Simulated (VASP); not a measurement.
# Dynamics of Selenium at finite temperature, part 2 of 3

Aim: follow Selenium in time and read averages from the run. The start is a cell from a database of measured crystal structures.

VASP 6.6.1; PBE; plane waves and PAW (Se).

So far. Step 2 (Relax the host): The run ended after 14 ionic steps, 0.040 eV below its first step, once forces and stress met EDIFFG = -0.02. Step 3 (Relax the host again, on a new basis): The start already met the threshold, so nothing moved.

### 4. Molecular dynamics

System of this step: Selenium. Symmetry: P3_121, No. 152, trigonal system. Conventional cell: a = 4.514 Å, b = 4.514 Å, c = 5.045 Å, α = 90.00°, β = 90.00°, γ = 120.00°. Se has 2 Se at 2.40 Å nearest. Nearest to Se lie 2 Se at 2.40 Å.

Few k-points, a looser threshold and, at fixed cell, a modest cutoff make many steps affordable, at some cost in the accuracy of forces and more in that of pressure. The electronic smearing is set to the highest ionic temperature of the stage, and to no less than 300 K.

File INCAR:

```
SYSTEM = Se
PREC = Normal
ENCUT = 220
EDIFF = 1E-04
NELM = 120
ISMEAR = -1
SIGMA = 0.1034
LREAL = Auto
ALGO = VeryFast
GGA = PE
NBANDS = 136
LWAVE = .FALSE.
LCHARG = .FALSE.
NCORE = 4
LASPH = .TRUE.
IBRION = 0
NSW = 350
POTIM = 2
TEBEG = 1200
TEEND = 1200
ISYM = 0
ISIF = 2
NELMIN = 4
MAXMIX = 40
NBLOCK = 1
RANDOM_SEED = 133237 0 0
NWRITE = 1
MDALGO = 2
SMASS = 1
```

File POSCAR:

```
Se
1.0
   -6.7714023035      3.9094709427      5.0451879035
    6.7714023035     -3.9094709427      5.0451879035
    6.7714023033     11.7284128281    -15.1355637105
Se
36
Direct
    0.3901567544      0.3901567544      0.2601045029
    0.8901567544      0.8901567544      0.2601045029
    0.8901567544      0.3901567544      0.4267711696
    0.3901567544      0.8901567544      0.4267711696
    0.3901567544      0.3901567544      0.5934378363
    0.8901567544      0.8901567544      0.5934378363
    0.8901567544      0.3901567544      0.7601045029
    0.3901567544      0.8901567544      0.7601045029
    0.3901567544      0.3901567544      0.9267711696
    0.8901567544      0.8901567544      0.9267711696
    0.8901567544      0.3901567544      0.0934378363
    0.3901567544      0.8901567544      0.0934378363
    0.4431765790      0.3333333334      0.0366144152
    0.9431765790      0.8333333333      0.0366144152
    0.9431765790      0.3333333334      0.2032810819
    0.4431765789      0.8333333333      0.2032810819
    0.4431765790      0.3333333334      0.3699477485
    0.9431765790      0.8333333334      0.3699477485
    0.9431765790      0.3333333334      0.5366144152
    0.4431765790      0.8333333334      0.5366144152
    0.4431765790      0.3333333334      0.7032810819
    0.9431765790      0.8333333334      0.7032810819
    0.9431765790      0.3333333333      0.8699477485
    0.4431765790      0.8333333334      0.8699477485
    0.1666666667      0.2765099123      0.0366144152
    0.6666666666      0.7765099122      0.0366144152
    0.6666666667      0.2765099123      0.2032810819
    0.1666666666      0.7765099122      0.2032810819
    0.1666666667      0.2765099123      0.3699477485
    0.6666666667      0.7765099122      0.3699477485
    0.6666666667      0.2765099123      0.5366144152
    0.1666666667      0.7765099123      0.5366144152
    0.1666666667      0.2765099123      0.7032810819
    0.6666666667      0.7765099123      0.7032810819
    0.6666666667      0.2765099123      0.8699477485
    0.1666666667      0.7765099123      0.8699477485
```

File KPOINTS:

```
Automatic mesh
0
Gamma
1 1 1
0 0 0
```

PAW data sets: Se (PBE family, release 64).

Started as:

```
mpirun -np 4 vasp_gam
```

Log:

```text
[banner, memory and clock lines left out]
running    4 mpi-ranks, on    1 nodes
 distrk:  each k-point on    4 cores,    1 groups
 distr:  one band on    4 cores,    1 groups

 POSCAR found type information on POSCAR Se
 POSCAR found :  1 types and      36 ions
 LDA part: xc-table for (Slater+PW92), standard interpolation
 POSCAR, INCAR and KPOINTS ok, starting setup
 FFT: planning ... GRIDC
 FFT: planning ... GRID_SOFT
 FFT: planning ... GRID
 WAVECAR not read
 prediction of wavefunctions initialized - no I/O
 entering main loop
       N       E                     dE             d eps       ncg     rms          rms(c)
RMM:   1     0.218154710381E+04    0.21815E+04   -0.45226E+04   136   0.608E+02
RMM:   2     0.701420461324E+03   -0.14801E+04   -0.15259E+04   136   0.181E+02
RMM:   3     0.228283889472E+03   -0.47314E+03   -0.57388E+03   136   0.116E+02
RMM:   4     0.241135557588E+02   -0.20417E+03   -0.20138E+03   136   0.814E+01
RMM:   5    -0.583692178188E+02   -0.82483E+02   -0.74414E+02   136   0.450E+01
RMM:   6    -0.933418018495E+02   -0.34973E+02   -0.29562E+02   136   0.291E+01
RMM:   7    -0.109512845588E+03   -0.16171E+02   -0.14264E+02   136   0.172E+01
RMM:   8    -0.118394704208E+03   -0.88819E+01   -0.74805E+01   136   0.123E+01
RMM:   9    -0.126819467912E+03   -0.84248E+01   -0.80074E+01   344   0.797E+00
RMM:  10    -0.128585751240E+03   -0.17663E+01   -0.16933E+01   348   0.258E+00
RMM:  11    -0.128932791730E+03   -0.34704E+00   -0.30328E+00   348   0.903E-01
RMM:  12    -0.128987135774E+03   -0.54344E-01   -0.48357E-01   348   0.376E-01    0.229E+01
RMM:  13    -0.128151002991E+03    0.83613E+00   -0.68235E-01   275   0.160E+00    0.139E+01
RMM:  14    -0.127895213552E+03    0.25579E+00   -0.13958E+00   306   0.245E+00    0.747E-01
RMM:  15    -0.127878838132E+03    0.16375E-01   -0.13330E-01   276   0.777E-01    0.186E-01
RMM:  16    -0.127883055518E+03   -0.42174E-02   -0.37692E-02   307   0.282E-01    0.111E-01
RMM:  17    -0.127883842476E+03   -0.78696E-03   -0.70093E-03   325   0.104E-01    0.618E-02
RMM:  18    -0.127884057224E+03   -0.21475E-03   -0.14272E-03   253   0.538E-02    0.245E-02
RMM:  19    -0.127884100346E+03   -0.43121E-04   -0.51830E-04   201   0.261E-02
      1 T=  1199. E= -.12246124E+03 F= -.12788410E+03 E0= -.12787993E+03  EK= 0.54229E+01 SP= 0.00E+00 SK= 0.00E+00
 bond charge predicted
       N       E                     dE             d eps       ncg     rms          rms(c)
RMM:   1    -0.127813431548E+03    0.70626E-01   -0.41764E+00   272   0.367E+00    0.390E-01
RMM:   2    -0.127838248769E+03   -0.24817E-01   -0.35163E-01   272   0.132E+00    0.285E-01
RMM:   3    -0.127844495593E+03   -0.62468E-02   -0.64006E-02   277   0.481E-01    0.238E-01
RMM:   4    -0.127845503908E+03   -0.10083E-02   -0.16911E-02   311   0.211E-01    0.172E-01
RMM:   5    -0.127845671467E+03   -0.16756E-03   -0.53004E-03   273   0.120E-01    0.699E-02
RMM:   6    -0.127845588551E+03    0.82916E-04   -0.14432E-03   273   0.518E-02    0.447E-02
RMM:   7    -0.127845532480E+03    0.56071E-04   -0.66677E-04   243   0.336E-02
      2 T=  1191. E= -.12245569E+03 F= -.12784553E+03 E0= -.12784113E+03  EK= 0.53899E+01 SP= -.57E-04 SK= 0.13E-06
[... from here on, the cycles between the ionic steps are left out ...]
      6 T=  1103. E= -.12245613E+03 F= -.12743662E+03 E0= -.12743124E+03  EK= 0.49913E+01 SP= -.11E-01 SK= 0.61E-03
     11 T=   933. E= -.12245525E+03 F= -.12656143E+03 E0= -.12655306E+03  EK= 0.42200E+01 SP= -.14E+00 SK= 0.22E-01
     16 T=   839. E= -.12245468E+03 F= -.12584049E+03 E0= -.12582737E+03  EK= 0.37948E+01 SP= -.54E+00 SK= 0.14E+00
     21 T=   897. E= -.12245566E+03 F= -.12553803E+03 E0= -.12551881E+03  EK= 0.40562E+01 SP= -.13E+01 SK= 0.36E+00
     26 T=  1023. E= -.12245648E+03 F= -.12521776E+03 E0= -.12518962E+03  EK= 0.46282E+01 SP= -.24E+01 SK= 0.58E+00
     31 T=  1135. E= -.12245620E+03 F= -.12454427E+03 E0= -.12450014E+03  EK= 0.51367E+01 SP= -.38E+01 SK= 0.71E+00
     36 T=  1230. E= -.12245561E+03 F= -.12360704E+03 E0= -.12353809E+03  EK= 0.55624E+01 SP= -.51E+01 SK= 0.73E+00
     41 T=  1334. E= -.12245553E+03 F= -.12264190E+03 E0= -.12253940E+03  EK= 0.60346E+01 SP= -.65E+01 SK= 0.64E+00
     46 T=  1458. E= -.12245671E+03 F= -.12181208E+03 E0= -.12167208E+03  EK= 0.65959E+01 SP= -.77E+01 SK= 0.44E+00
     51 T=  1570. E= -.12245827E+03 F= -.12116501E+03 E0= -.12098835E+03  EK= 0.71044E+01 SP= -.86E+01 SK= 0.20E+00
     56 T=  1619. E= -.12245919E+03 F= -.12069643E+03 E0= -.12048407E+03  EK= 0.73233E+01 SP= -.91E+01 SK= 0.32E-01
     61 T=  1580. E= -.12246002E+03 F= -.12043498E+03 E0= -.12019110E+03  EK= 0.71497E+01 SP= -.92E+01 SK= 0.91E-02
     66 T=  1476. E= -.12246105E+03 F= -.12040363E+03 E0= -.12013693E+03  EK= 0.66777E+01 SP= -.88E+01 SK= 0.10E+00
     71 T=  1324. E= -.12246258E+03 F= -.12046826E+03 E0= -.12019237E+03  EK= 0.59886E+01 SP= -.82E+01 SK= 0.21E+00
     76 T=  1140. E= -.12246379E+03 F= -.12043565E+03 E0= -.12016605E+03  EK= 0.51559E+01 SP= -.74E+01 SK= 0.23E+00
     81 T=   974. E= -.12246459E+03 F= -.12031692E+03 E0= -.12006028E+03  EK= 0.44079E+01 SP= -.67E+01 SK= 0.15E+00
     86 T=   875. E= -.12246567E+03 F= -.12023284E+03 E0= -.11998557E+03  EK= 0.39582E+01 SP= -.62E+01 SK= 0.37E-01
     91 T=   851. E= -.12246672E+03 F= -.12021363E+03 E0= -.11997167E+03  EK= 0.38479E+01 SP= -.61E+01 SK= 0.16E-02
     96 T=   905. E= -.12246682E+03 F= -.12027958E+03 E0= -.12004317E+03  EK= 0.40963E+01 SP= -.64E+01 SK= 0.69E-01
    101 T=  1059. E= -.12246775E+03 F= -.12051752E+03 E0= -.12028492E+03  EK= 0.47926E+01 SP= -.69E+01 SK= 0.17E+00
    106 T=  1250. E= -.12247041E+03 F= -.12069597E+03 E0= -.12046243E+03  EK= 0.56561E+01 SP= -.76E+01 SK= 0.20E+00
    111 T=  1329. E= -.12247193E+03 F= -.12032817E+03 E0= -.12009000E+03  EK= 0.60108E+01 SP= -.83E+01 SK= 0.14E+00
    116 T=  1289. E= -.12247059E+03 F= -.11956005E+03 E0= -.11931983E+03  EK= 0.58315E+01 SP= -.88E+01 SK= 0.87E-01
    121 T=  1304. E= -.12247028E+03 F= -.11916222E+03 E0= -.11892218E+03  EK= 0.58972E+01 SP= -.93E+01 SK= 0.56E-01
    126 T=  1418. E= -.12247278E+03 F= -.11933381E+03 E0= -.11908970E+03  EK= 0.64134E+01 SP= -.96E+01 SK= 0.17E-01
    131 T=  1481. E= -.12247405E+03 F= -.11953498E+03 E0= -.11927925E+03  EK= 0.67017E+01 SP= -.96E+01 SK= 0.22E-02
    136 T=  1404. E= -.12247377E+03 F= -.11945095E+03 E0= -.11917680E+03  EK= 0.63504E+01 SP= -.94E+01 SK= 0.48E-01
    141 T=  1230. E= -.12247371E+03 F= -.11914461E+03 E0= -.11885196E+03  EK= 0.55643E+01 SP= -.90E+01 SK= 0.91E-01
    146 T=  1041. E= -.12247410E+03 F= -.11873246E+03 E0= -.11843141E+03  EK= 0.47078E+01 SP= -.85E+01 SK= 0.66E-01
    151 T=   898. E= -.12247493E+03 F= -.11832849E+03 E0= -.11802938E+03  EK= 0.40604E+01 SP= -.82E+01 SK= 0.94E-02
    156 T=   839. E= -.12247578E+03 F= -.11805014E+03 E0= -.11775323E+03  EK= 0.37969E+01 SP= -.82E+01 SK= 0.18E-01
    161 T=   868. E= -.12247682E+03 F= -.11788925E+03 E0= -.11758978E+03  EK= 0.39256E+01 SP= -.87E+01 SK= 0.14E+00
    166 T=   961. E= -.12247700E+03 F= -.11772535E+03 E0= -.11741708E+03  EK= 0.43456E+01 SP= -.94E+01 SK= 0.32E+00
    171 T=  1118. E= -.12247726E+03 F= -.11755485E+03 E0= -.11723610E+03  EK= 0.50588E+01 SP= -.10E+02 SK= 0.46E+00
    176 T=  1344. E= -.12247828E+03 F= -.11744650E+03 E0= -.11712235E+03  EK= 0.60807E+01 SP= -.12E+02 SK= 0.44E+00
    181 T=  1577. E= -.12248098E+03 F= -.11734861E+03 E0= -.11702141E+03  EK= 0.71326E+01 SP= -.12E+02 SK= 0.23E+00
    186 T=  1708. E= -.12248213E+03 F= -.11719738E+03 E0= -.11686487E+03  EK= 0.77257E+01 SP= -.13E+02 SK= 0.31E-01
    191 T=  1728. E= -.12248171E+03 F= -.11729432E+03 E0= -.11696079E+03  EK= 0.78175E+01 SP= -.13E+02 SK= 0.33E-01
    196 T=  1643. E= -.12248255E+03 F= -.11772034E+03 E0= -.11739235E+03  EK= 0.74336E+01 SP= -.12E+02 SK= 0.27E+00
    201 T=  1419. E= -.12248170E+03 F= -.11804362E+03 E0= -.11771997E+03  EK= 0.64188E+01 SP= -.11E+02 SK= 0.56E+00
    206 T=  1143. E= -.12248192E+03 F= -.11816081E+03 E0= -.11783779E+03  EK= 0.51698E+01 SP= -.10E+02 SK= 0.64E+00
    211 T=   925. E= -.12248237E+03 F= -.11822754E+03 E0= -.11790584E+03  EK= 0.41854E+01 SP= -.89E+01 SK= 0.47E+00
    216 T=   812. E= -.12248337E+03 F= -.11839048E+03 E0= -.11807594E+03  EK= 0.36755E+01 SP= -.80E+01 SK= 0.21E+00
    221 T=   810. E= -.12248418E+03 F= -.11872602E+03 E0= -.11842685E+03  EK= 0.36624E+01 SP= -.75E+01 SK= 0.35E-01
    226 T=   905. E= -.12248494E+03 F= -.11923041E+03 E0= -.11895358E+03  EK= 0.40962E+01 SP= -.74E+01 SK= 0.25E-02
    231 T=  1066. E= -.12248603E+03 F= -.11978051E+03 E0= -.11952709E+03  EK= 0.48231E+01 SP= -.76E+01 SK= 0.39E-01
    236 T=  1228. E= -.12248733E+03 F= -.12016869E+03 E0= -.11993364E+03  EK= 0.55558E+01 SP= -.79E+01 SK= 0.53E-01
    241 T=  1336. E= -.12248776E+03 F= -.12029770E+03 E0= -.12007238E+03  EK= 0.60423E+01 SP= -.83E+01 SK= 0.29E-01
    246 T=  1379. E= -.12248888E+03 F= -.12027711E+03 E0= -.12005476E+03  EK= 0.62366E+01 SP= -.85E+01 SK= 0.36E-02
    251 T=  1327. E= -.12249020E+03 F= -.12004333E+03 E0= -.11981969E+03  EK= 0.60053E+01 SP= -.85E+01 SK= 0.26E-02
    256 T=  1185. E= -.12249027E+03 F= -.11953326E+03 E0= -.11930563E+03  EK= 0.53607E+01 SP= -.83E+01 SK= 0.85E-02
    261 T=  1059. E= -.12249046E+03 F= -.11907143E+03 E0= -.11883944E+03  EK= 0.47912E+01 SP= -.82E+01 SK= 0.13E-02
    266 T=  1031. E= -.12249117E+03 F= -.11891995E+03 E0= -.11868652E+03  EK= 0.46645E+01 SP= -.82E+01 SK= 0.57E-02
    271 T=  1124. E= -.12249238E+03 F= -.11915841E+03 E0= -.11892499E+03  EK= 0.50831E+01 SP= -.84E+01 SK= 0.27E-01
    276 T=  1256. E= -.12249452E+03 F= -.11947847E+03 E0= -.11924293E+03  EK= 0.56813E+01 SP= -.87E+01 SK= 0.28E-01
    281 T=  1296. E= -.12249488E+03 F= -.11941438E+03 E0= -.11917444E+03  EK= 0.58622E+01 SP= -.90E+01 SK= 0.12E-01
    286 T=  1231. E= -.12249464E+03 F= -.11897920E+03 E0= -.11873387E+03  EK= 0.55688E+01 SP= -.91E+01 SK= 0.39E-02
    291 T=  1150. E= -.12249445E+03 F= -.11851287E+03 E0= -.11826047E+03  EK= 0.52019E+01 SP= -.92E+01 SK= 0.50E-02
    296 T=  1132. E= -.12249511E+03 F= -.11829079E+03 E0= -.11802751E+03  EK= 0.51198E+01 SP= -.93E+01 SK= 0.13E-01
    301 T=  1182. E= -.12249646E+03 F= -.11831218E+03 E0= -.11803510E+03  EK= 0.53482E+01 SP= -.96E+01 SK= 0.22E-01
    306 T=  1263. E= -.12249748E+03 F= -.11844191E+03 E0= -.11815060E+03  EK= 0.57142E+01 SP= -.98E+01 SK= 0.17E-01
    311 T=  1337. E= -.12249886E+03 F= -.11859808E+03 E0= -.11829492E+03  EK= 0.60467E+01 SP= -.10E+02 SK= 0.39E-02
    316 T=  1359. E= -.12250030E+03 F= -.11868089E+03 E0= -.11837193E+03  EK= 0.61488E+01 SP= -.10E+02 SK= 0.18E-02
    321 T=  1295. E= -.12250192E+03 F= -.11855730E+03 E0= -.11824783E+03  EK= 0.58596E+01 SP= -.98E+01 SK= 0.18E-01
    326 T=  1175. E= -.12250230E+03 F= -.11827020E+03 E0= -.11796269E+03  EK= 0.53172E+01 SP= -.96E+01 SK= 0.25E-01
    331 T=  1085. E= -.12250251E+03 F= -.11807349E+03 E0= -.11776849E+03  EK= 0.49100E+01 SP= -.94E+01 SK= 0.12E-01
    336 T=  1094. E= -.12250309E+03 F= -.11821055E+03 E0= -.11790915E+03  EK= 0.49492E+01 SP= -.92E+01 SK= 0.71E-03
    341 T=  1197. E= -.12250479E+03 F= -.11867962E+03 E0= -.11838214E+03  EK= 0.54155E+01 SP= -.92E+01 SK= 0.18E-03
    346 T=  1307. E= -.12250618E+03 F= -.11917782E+03 E0= -.11887813E+03  EK= 0.59124E+01 SP= -.92E+01 SK= 0.62E-03
    349 T=  1335. E= -.12250698E+03 F= -.11936061E+03 E0= -.11905513E+03  EK= 0.60411E+01 SP= -.92E+01 SK= 0.57E-02
 bond charge predicted
 prediction of wavefunctions
       N       E                     dE             d eps       ncg     rms          rms(c)
RMM:   1    -0.119390011542E+03   -0.29447E-01   -0.15301E-01   356   0.394E-01    0.617E-02
RMM:   2    -0.119392725177E+03   -0.27136E-02   -0.27569E-02   364   0.245E-01    0.439E-02
RMM:   3    -0.119393372343E+03   -0.64717E-03   -0.65741E-03   350   0.992E-02    0.379E-02
RMM:   4    -0.119393447946E+03   -0.75603E-04   -0.85562E-04   204   0.334E-02
    350 T=  1336. E= -.12250717E+03 F= -.11939345E+03 E0= -.11908553E+03  EK= 0.60431E+01 SP= -.92E+01 SK= 0.89E-02
Information: wavefunction orthogonal band  128  0.8868
Information: wavefunction orthogonal band  133  0.8871
 bond charge predicted
 prediction of wavefunctions
 wavefunctions rotated
```

The job ended after 32 min (4 MPI ranks of Intel Xeon 6975P-C (Granite Rapids), shared host; peak memory 0.64 GiB).

(Part 2 of 3 ends here.)

[Lines on the potential files, build, host, timing and source positions are cut from VASP's logs without a mark.]

[Logs are printed without paths, hosts, clocks, repeated set-up lines and the standing remarks that a program may print on its own settings, such as how far it seeks lower states.]

[Hosts, paths, dates, database ids (printed as entryN), source tags and the programs' standing remarks are cut or masked in the printed files.]

[Runs that stopped without an error message from VASP are left out.]
